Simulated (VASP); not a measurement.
# MgTl (R-3m) in VASP: a series of runs

Runs on MgTl. Level: r2SCAN. Tasks: single point.

All numbers are computed with VASP 6.6.1; they aren't measurements. Logs are shortened: lines on timing, memory, paths and dates and some standing lists are left out, and cuts for length are marked.

## (1) The cell of the first run

Symmetry: R-3m, No. 166, trigonal system. The conventional cell has a = 6.477 Å, b = 6.477 Å, c = 3.966 Å, α = 90.00°, β = 90.00°, γ = 120.00°. Mg (site symmetry -3m) has 2 Tl at 1.98 Å within 2.6 Å. Within 2.6 Å of Tl (site symmetry -3m) lie 2 Mg at 1.98 Å.

## (2) Single point, r2SCAN

The input, POSCAR:

```
MgTl
1.0
    3.8165108470     -0.7633021694     -0.7633021694
   -0.7633021694      3.8165108470     -0.7633021694
   -0.7633021694     -0.7633021694      3.8165108470
Mg Tl
1 1
Direct
    0.0000000000      0.0000000000      0.0000000000
    0.5000000000      0.5000000000      0.5000000000
```

The input, INCAR.step1:

```
  PREC = Accurate
  ENCUT = 520
  ISMEAR = 0
  SIGMA = 0.15
  LREAL = False
  LASPH = True
  NELM = 60
  NBANDS = 14
  GGA = PE
  ALGO = Normal
  EDIFF = 1E-4
  LWAVE = True
  LCHARG = False
```

The input, INCAR.step2:

```
  PREC = Accurate
  ENCUT = 520
  EDIFF = 1E-6
  ISMEAR = 0
  SIGMA = 0.15
  LREAL = False
  LASPH = True
  NELM = 60
  ALGO = Normal
  ISIF = 2
  LWAVE = False
  LCHARG = True
  METAGGA = R2SCAN
  LMIXTAU = True
  LELF = True
  LVHAR = True
  NBANDS = 14
  ISTART = 1
```

The input, KPOINTS:

```
regular mesh
0
Gamma
  14 14 14
```

Potentials or basis: VASP PAW PBE potentials, release 64 (Mg, Tl_d).

Run with:

```
$ cat potpaw_PBE.64/Mg/POTCAR potpaw_PBE.64/Tl_d/POTCAR > POTCAR
$ cp INCAR.step1 INCAR
$ mpirun -np 1 vasp_std > vasp.out
$ cp INCAR.step2 INCAR
$ mpirun -np 1 vasp_std > vasp.out
```

OUTCAR:

```text
PREC = Accurate
   ENCUT = 520
   EDIFF = 1E-6
   ISMEAR = 0
   LREAL = False
   LASPH = True
   NELM = 60
   ISIF = 2
   METAGGA = R2SCAN
   ISTART = 1

 ion  position               nearest neighbor table
   1  0.000  0.000  0.000-   2 1.98   2 1.98   2 3.80   2 3.80   2 3.80   2 3.80   2 3.80   2 3.80

   2  0.500  0.500  0.500-   1 1.98   1 1.98   1 3.80   1 3.80   1 3.80   1 3.80   1 3.80   1 3.80

  LATTYP: Found a body centered cubic cell.
 ALAT       =     4.5798130164

  Lattice vectors:

 A1 = (   3.8165108470,  -0.7633021694,  -0.7633021694)
 A2 = (  -0.7633021694,   3.8165108470,  -0.7633021694)
 A3 = (  -0.7633021694,  -0.7633021694,   3.8165108470)

Analysis of symmetry for initial positions (statically):
=====================================================================
 Subroutine PRICEL returns:
 Original cell was already a primitive cell.

 Routine SETGRP: Setting up the symmetry group for a
 body centered cubic supercell.

 Subroutine GETGRP returns: Found 12 space group operations
 (whereof 12 operations were pure point group operations)
 out of a pool of 48 trial point group operations.

The static configuration has the point symmetry D_3d.

Analysis of symmetry for dynamics (positions and initial velocities):
=====================================================================
 Subroutine PRICEL returns:
 Original cell was already a primitive cell.

 Routine SETGRP: Setting up the symmetry group for a
 body centered cubic supercell.

 Subroutine GETGRP returns: Found 12 space group operations
 (whereof 12 operations were pure point group operations)
 out of a pool of 48 trial point group operations.

The dynamic configuration has the point symmetry D_3d.

 Subroutine INISYM returns: Found 12 space group operations
 (whereof 12 operations are pure point group operations),
 and found     1 'primitive' translations

----------------------------------------------------------------------------------------

                                     Primitive cell

  volume of cell :      48.0301

  direct lattice vectors                    reciprocal lattice vectors
     3.816510847 -0.763302169 -0.763302169     0.291132701  0.072783175  0.072783175
    -0.763302169  3.816510847 -0.763302169     0.072783175  0.291132701  0.072783175
    -0.763302169 -0.763302169  3.816510847     0.072783175  0.072783175  0.291132701

  length of vectors
     3.966234417  3.966234417  3.966234417     0.308792861  0.308792861  0.308792861

  position of ions in fractional coordinates (direct lattice)
     0.000000000  0.000000000  0.000000000
     0.500000000  0.500000000  0.500000000

  ion indices of the primitive-cell ions
   primitive index   ion index
                 1           1
                 2           2

----------------------------------------------------------------------------------------

 KPOINTS: regular mesh

Automatic generation of k-mesh.
 Grid dimensions read from file:
 generate k-points for:   14   14   14

 Generating k-lattice:

  Cartesian coordinates                     Fractional coordinates (reciprocal lattice)
     0.020795193  0.005198798  0.005198798     0.071428571 -0.000000000 -0.000000000
     0.005198798  0.020795193  0.005198798    -0.000000000  0.071428571 -0.000000000
     0.005198798  0.005198798  0.020795193    -0.000000000 -0.000000000  0.071428571

  Length of vectors
     0.022056633  0.022056633  0.022056633

  Shift w.r.t. Gamma in fractional coordinates (k-lattice)
     0.000000000  0.000000000  0.000000000

 Subroutine IBZKPT returns following result:
 ===========================================

 Found    288 irreducible k-points:

 Following reciprocal coordinates:
            Coordinates               Weight
  0.000000  0.000000  0.000000      1.000000
  0.071429  0.000000  0.000000      6.000000
  0.071429  0.000000 -0.071429      6.000000
  0.142857 -0.000000 -0.000000      6.000000
  0.142857  0.000000 -0.142857      6.000000
  0.214286  0.000000  0.000000      6.000000
[... 16 lines left out ...]
  0.214286  0.071429  0.000000     12.000000
  0.285714  0.000000 -0.214286     12.000000
 [... further k-points ...]
   k-points           NKPTS =    288   k-points in BZ     NKDIM =    288   number of bands    NBANDS=     14
   number of dos      NEDOS =    301   number of ions     NIONS =      2
   total plane-waves  NPLWV =  27000
   dimension x,y,z NGX =    30 NGY =   30 NGZ =   30
   dimension x,y,z NGXF=    60 NGYF=   60 NGZF=   60
   ions per type =               1   1
   NGX,Y,Z   is equivalent  to a cutoff of  12.57, 12.57, 12.57 a.u.
   NGXF,Y,Z  is equivalent  to a cutoff of  25.15, 25.15, 25.15 a.u.
 SYSTEM =  unknown system
   PREC   = accura    normal or accurate (medium, high low for compatibility)
   ISTART =      1    job   : 0-new  1-cont  2-samecut
   ICHARG =      0    charge: 1-file 2-atom 10-const
   ISPIN  =      1    spin polarized calculation?
   LNONCOLLINEAR =      F non collinear calculations
   LSORBIT =      F    spin-orbit coupling
   LASPH  =      T    aspherical Exc in radial PAW
   ENCUT  =  520.0 eV  38.22 Ry    6.18 a.u.   7.37  7.37  7.37*2*pi/ulx,y,z
   NELM   =     60;   NELMIN=  2; NELMDL=  0     # of ELM steps
   EDIFF  = 0.1E-05   stopping-criterion for ELM
   LREAL  =      F    real-space projection
   EDIFFG = 0.1E-04   stopping-criterion for IOM
   NSW    =      0    number of steps for IOM
   IBRION =     -1    ionic relax: 0-MD 1-quasi-New 2-CG
   NFREE  =      0    steps in history (QN), initial steepest desc. (CG)
   ISIF   =      2    stress and relaxation
   ISYM   =      2    0-nonsym 1-usesym 2-fastsym
   POTIM  = 0.5000    time-step for ionic-motion
   TEBEG  =    0.0;   TEEND  =   0.0 temperature during run
   PSTRESS=    0.0 pullay stress
   NELECT =      15.0000    total number of electrons
   NUPDOWN=      -1.0000    fix difference up-down
   EMIN   =  10.00;   EMAX   =-10.00  energy-range for DOS
   EFERMI =   0.00;   METHOD = LEGACY
   ISMEAR =     0;   SIGMA  =   0.15  broadening in eV -4-tet -1-fermi 0-gaus
   EFERMI_NEDOS =   21; number of points for ismear=-14 and -15
   IALGO  =     38    algorithm
   IMIX   =      4    mixing-type and parameters
     AMIX     =   0.40;   BMIX     =  1.00
     AMIX_MAG =   1.60;   BMIX_MAG =  1.00
  volume/ion in A,a.u.               =      24.02       162.06
  Fermi-wavevector in a.u.,A,eV,Ry     =   1.110710  2.098938 16.785202  1.233678
  Thomas-Fermi vector in A             =   2.247265
   LORBIT       =      0    0 simple, 1 ext, 2 COOP (PROOUT), +10 PAW based schemes
   METAGGA = R2SCAN    functional components
   LHFCALC =     F    Hartree Fock is set to
   AEXX    =    0.0000 exact exchange contribution
   IVDW    =     0    specifies the selected vdW correction
   LEPSILON=     F    determine dielectric tensor
   LRPA    =     F    only Hartree local field effects (RPA)
 non-spin polarized calculation
 Gauss-broadening in eV      SIGMA  =   0.15
  energy-cutoff  :      520.00
  volume of cell :       48.03
 maximum number of plane-waves:      1313
 NGX is ok and might be reduce to    30
   NGX = 15   NGY = 15   NGZ = 15

 number of electron      15.0000005 magnetization

 Free energy of the ion-electron system (eV)
  ---------------------------------------------------
  ext. energy  EPLUGINS =         0.00000000
  ---------------------------------------------------
  free energy    TOTEN  =       -50.17400651 eV

  energy without entropy =      -50.16330977  energy(sigma->0) =      -50.16865814

 E-fermi :   5.3778     XC(G=0): -10.1439

 val. band max:        5.3756959914   @ k =   0.2143  -0.4286  -0.1429
 cond. band min:       5.3844409128   @ k =   0.2857  -0.2857   0.3571
 fundamental gap:      0.0087449214
 Fermi energy:         5.3778162631

 k-point     1 :       0.0000    0.0000    0.0000
  band No.  band energies     occupation
      1      -9.6278      2.00000
      2      -8.7867      2.00000
      3      -8.7867      2.00000
      4      -7.7665      2.00000
      5      -7.7665      2.00000
      6      -4.8334      2.00000
      7       8.0359      0.00000
      8       9.4385      0.00000
      9       9.4385      0.00000
     10      10.5314      0.00000
     11      13.0758      0.00000
     12      13.0758      0.00000
     13      13.9453      0.00000
     14      13.9453      0.00000

 k-point     2 :       0.0714    0.0000    0.0000
  band No.  band energies     occupation
      1      -9.6013      2.00000
      2      -8.7847      2.00000
      3      -8.7835      2.00000
      4      -7.7674      2.00000
      5      -7.7620      2.00000
      6      -4.7649      2.00000
      7       7.5155      0.00000
      8       9.1283      0.00000
      9       9.3842      0.00000
     10      11.1802      0.00000
     11      12.1473      0.00000
     12      12.6503      0.00000
     13      13.9212      0.00000
     14      14.3993      0.00000

 k-point     3 :       0.0714    0.0000   -0.0714
  band No.  band energies     occupation
      1      -9.6290      2.00000
      2      -8.7858      2.00000
      3      -8.7831      2.00000
      4      -7.7688      2.00000
      5      -7.7603      2.00000
      6      -4.7603      2.00000
      7       7.9530      0.00000
      8       8.4772      0.00000
      9       9.2529      0.00000
     10      11.0342      0.00000
     11      12.9792      0.00000
     12      13.1322      0.00000
     13      13.4388      0.00000
     14      14.2995      0.00000
[... 324 lines left out ...]
 k-point    23 :       0.2143    0.0714    0.0000
  band No.  band energies     occupation
      1      -9.2987      2.00000
      2      -8.7664      2.00000
      3      -8.7514      2.00000
      4      -7.7666      2.00000
      5      -7.7290      2.00000
      6      -3.9566      2.00000
      7       4.2340      2.00000
      8       7.9118      0.00000
      9       8.6543      0.00000
     10      10.0854      0.00000
     11      11.2679      0.00000
     12      13.4830      0.00000
     13      14.3429      0.00000
     14      15.5946      0.00000

 k-point    24 :       0.2857    0.0000   -0.2143
  band No.  band energies     occupation
      1      -9.6139      2.00000
      2      -8.7753      2.00000
      3      -8.7508      2.00000
      4      -7.7926      2.00000
      5      -7.7005      2.00000
      6      -3.9150      2.00000
      7       4.7629      2.00000
      8       6.8457      0.00000
      9       8.0262      0.00000
     10      10.6446      0.00000
     11      12.2824      0.00000
     12      13.0493      0.00000
     13      15.1274      0.00000
     14      16.3041      0.00000

 [... further k-points ...]

------------------------ aborting loop because EDIFF is reached ----------------------------------------

  FORCE on cell =-STRESS in cart. coord.  units (eV):
  Direction    XX          YY          ZZ          XY          YZ          ZX
  --------------------------------------------------------------------------------------
  -------------------------------------------------------------------------------------
  Total       15.2952473     15.2952473     15.2952473     16.9794647     16.9794647     16.9794647
  in kB      510.2157245    510.2157245    510.2157245    566.3975044    566.3975044    566.3975044
  external PRESSURE =     510.2157245 kB  Pullay stress =       0.0000000 kB

 VOLUME and BASIS-vectors are now :
 -----------------------------------------------------------------------------
  energy-cutoff  :      520.00
  volume of cell :       48.03
      direct lattice vectors                 reciprocal lattice vectors
     3.816510847 -0.763302169 -0.763302169     0.291132701  0.072783175  0.072783175
    -0.763302169  3.816510847 -0.763302169     0.072783175  0.291132701  0.072783175
    -0.763302169 -0.763302169  3.816510847     0.072783175  0.072783175  0.291132701

 POSITION                                       TOTAL-FORCE (eV/Angst)
 -----------------------------------------------------------------------------------
      0.00000      0.00000      0.00000         0.000000      0.000000      0.000000
      1.14495      1.14495      1.14495        -0.000000     -0.000000     -0.000000
 -----------------------------------------------------------------------------------
    total drift:                               -0.000000      0.000000      0.000000

  FREE ENERGIE OF THE ION-ELECTRON SYSTEM (eV)
  ---------------------------------------------------
  free  energy   TOTEN  =       -50.1740065078 eV

  energy  without entropy=      -50.1633097697  energy(sigma->0) =      -50.16865814
```

Run time: 7.8 min. Hardware: 1 thread of Oxide Virtual Turin-like, shared host; peak memory 0.31 GiB.

What came out:

| Item | Value |
| --- | --- |
| Free energy | -50.1740 eV |
| Pressure | 51.0 GPa |
| Band gap on the k mesh | zero (an odd number of electrons rules out a gap without spin polarisation) |

Levels at points of the mesh, in eV from the Fermi level:
```tsv
k point	band 3	band 4	band 5	band 6	band 7	band 8	band 9	band 10	band 11	band 12
(0.00, 0.00, 0.00)	-14.16	-13.14	-13.14	-10.21	2.66	4.06	4.06	5.15	7.70	7.70
(0.50, 0.00, 0.00)	-14.10	-13.16	-13.05	-7.78	-4.24	1.71	2.67	3.52	5.79	8.97
(0.50, 0.00, 0.50)	-14.10	-13.20	-13.01	-7.81	-3.80	1.17	1.80	3.94	6.44	9.27
(0.50, 0.50, 0.50)	-14.14	-13.06	-13.06	-6.34	-1.63	-0.68	-0.68	1.95	1.95	12.12
```

Caveat: atoms lie so close that the PAW spheres overlap strongly, which falsifies energies and pressures; the cell stands under pressure; the PAW data sets were made with another functional, which shifts forces and pressure a little; spin-orbit coupling is left out, which moves the levels of the heavy elements.

## (3) Single point, r2SCAN

The input, POSCAR:

```
MgTl
1.0
    3.6807218709     -0.3938779862     -0.3938779862
   -0.3938779862      3.6807218709     -0.3938779862
   -0.3938779862     -0.3938779862      3.6807218709
Mg Tl
1 1
Direct
    0.0000000000      0.0000000000      0.0000000000
    0.5000000000      0.5000000000      0.5000000000
```

The input, INCAR.step1:

```
SYSTEM = MgTl
PREC     = Accurate       ! precision mode
ENCUT    = 520            ! plane-wave cutoff, eV
ISMEAR   = 0              ! smearing method
SIGMA    = 0.15           ! smearing width, eV
LREAL    = .False.        ! projectors in reciprocal space
LASPH    = .True.         ! aspherical terms in the spheres
NELM     = 60             ! most SCF steps
NBANDS   = 14             ! bands
GGA      = PE             ! functional
ALGO     = Normal         ! electronic algorithm
EDIFF    = 1E-4           ! SCF threshold, eV
LWAVE    = .True.         ! write WAVECAR
LCHARG   = .False.        ! write CHGCAR
```

The input, INCAR.step2:

```
SYSTEM = MgTl
PREC     = Accurate       ! precision mode
ENCUT    = 520            ! plane-wave cutoff, eV
EDIFF    = 1E-6           ! SCF threshold, eV
ISMEAR   = 0              ! smearing method
SIGMA    = 0.15           ! smearing width, eV
LREAL    = .False.        ! projectors in reciprocal space
LASPH    = .True.         ! aspherical terms in the spheres
NELM     = 60             ! most SCF steps
ALGO     = Normal         ! electronic algorithm
ISIF     = 2              ! what is computed and relaxed
LWAVE    = .False.        ! write WAVECAR
LCHARG   = .True.         ! write CHGCAR
METAGGA  = R2SCAN         ! meta-GGA
LMIXTAU  = .True.       
LELF     = .True.         ! ELF
LVHAR    = .True.       
NBANDS   = 14             ! bands
ISTART   = 1
```

The input, KPOINTS:

```
regular mesh
0
Gamma
  14 14 14
  0 0 0
```

Potentials or basis: VASP PAW PBE potentials, release 64 (Mg, Tl_d).

Run with:

```
$ cat potpaw_PBE.64/Mg/POTCAR potpaw_PBE.64/Tl_d/POTCAR > POTCAR
$ cp INCAR.step1 INCAR
$ mpirun -np 1 vasp_std > vasp.out
$ cp INCAR.step2 INCAR
$ mpirun -np 1 vasp_std > vasp.out
```

It took 11 min on 1 thread of Oxide Virtual Turin-like, shared host; peak memory 0.3 GiB.

It converged, with:

```
Free energy            : -56.6842 eV
Pressure               : 8.4 GPa
Band gap on the k mesh : zero (an odd number of electrons rules out a gap without spin polarisation)
```

Stress tensor (GPa, compression positive):
```
 8.44 11.45 11.45
11.45  8.44 11.45
11.45 11.45  8.44
```

Levels at points of the mesh, in eV from the Fermi level:
```csv
k point,band 6,band 7,band 8,band 9,band 10,band 11
"(0.00, 0.00, 0.00)",-9.91,1.67,4.42,4.42,4.84,6.55
"(0.50, 0.00, 0.00)",-7.59,-4.72,3.32,4.06,4.77,6.86
"(0.50, 0.50, 0.00)",-6.20,-3.22,-1.30,1.53,5.07,7.80
"(0.50, 0.50, 0.50)",-4.74,-0.60,-0.60,-0.59,1.84,1.84
```

Caveat: the cell stands under pressure; the PAW data sets were made with another functional, which shifts forces and pressure a little; spin-orbit coupling is left out, which moves the levels of the heavy elements.

## (4) Single point, r2SCAN

The input, POSCAR:

```
MgTl
1.0
    3.6846635251      0.4430240602      0.4430240602
    0.4430240602      3.6846635251      0.4430240602
    0.4430240602      0.4430240602      3.6846635251
Mg Tl
1 1
Direct
    0.0000000000      0.0000000000      0.0000000000
    0.5000000000      0.5000000000      0.5000000000
```

The input, INCAR.step1:

```
SYSTEM = MgTl
PREC = Accurate ; ENCUT = 520
ISMEAR = 0 ; SIGMA = 0.15
LREAL = .FALSE. ; LASPH = .TRUE.
NELM = 60 ; NBANDS = 14
GGA = PE ; ALGO = Normal
EDIFF = 1E-4 ; LWAVE = .TRUE.
LCHARG = .FALSE.
```

The input, INCAR.step2:

```
SYSTEM = MgTl
PREC = Accurate ; ENCUT = 520
EDIFF = 1E-6 ; ISMEAR = 0
SIGMA = 0.15 ; LREAL = .FALSE.
LASPH = .TRUE. ; NELM = 60
ALGO = Normal ; ISIF = 2
LWAVE = .FALSE. ; LCHARG = .FALSE.
METAGGA = R2SCAN ; LMIXTAU = .TRUE.
NBANDS = 14 ; ISTART = 1
```

The input, KPOINTS:

```
regular mesh
0
G
  14 14 14
  0 0 0
```

Run with:

```
$ cat potpaw_PBE.64/Mg/POTCAR potpaw_PBE.64/Tl_d/POTCAR > POTCAR
$ cp INCAR.step1 INCAR
$ mpirun -np 1 vasp_std > vasp.out
$ cp INCAR.step2 INCAR
$ mpirun -np 1 vasp_std > vasp.out
```

Run time: 7.1 min. Hardware: 1 thread of Oxide Virtual Turin-like, shared host; peak memory 0.31 GiB.

The run converged. Its results:

- Free energy: -57.2645 eV
- Pressure: 1.9 GPa
- Band gap on the k mesh: zero (an odd number of electrons rules out a gap without spin polarisation)

Stress tensor (GPa, compression positive):
```
 1.85 -1.60 -1.60
-1.60  1.85 -1.60
-1.60 -1.60  1.85
```

Levels at points of the mesh, in eV from the Fermi level:
```
           k point  band 4  band 5  band 6  band 7  band 8  band 9  band 10  band 11
(0.00, 0.00, 0.00)  -12.11  -12.01  -10.03    2.55    2.55    4.66     4.94     6.31
(0.50, 0.00, 0.00)  -12.10  -11.99   -7.64   -4.86    3.35    4.69     5.67     6.58
(0.50, 0.50, 0.00)  -12.02  -11.87   -6.06   -3.23   -1.54    1.08     3.28     6.44
(0.50, 0.50, 0.50)  -11.87  -11.87   -5.24   -2.60    0.97    0.97     3.01     3.86
```

Caveat: the PAW data sets were made with another functional, which shifts forces and pressure a little; spin-orbit coupling is left out, which moves the levels of the heavy elements.

## (5) Overview

```csv
cell,gap on the mesh (eV),pressure (GPa)
"a = 3.966 Å, angles 109.5°, 2 atoms",none,51.0
"a = 3.723 Å, angles 101.4°, 2 atoms",none,8.4
"a = 3.738 Å, angles 75.7°, 2 atoms",none,1.9
```

Alike in all rows: task single point; level r2SCAN; potentials or basis VASP PAW PBE potentials, release 64 (Mg, Tl_d); no spin polarisation; k mesh 14 × 14 × 14; cutoff (eV) 520; smearing gaussian 0.15 eV.

Caveats: the PAW data sets were made with another functional, which shifts forces and pressure a little; spin-orbit coupling is left out, which moves the levels of the heavy elements; the cell stands under pressure (at least some runs); atoms lie so close that the PAW spheres overlap strongly, which falsifies energies and pressures (at least some runs).

Total energies depend on the potentials used, so only differences within one code and one set of settings carry meaning.

The gap in the log of VASP goes by the Fermi energy; the results here count the filled bands.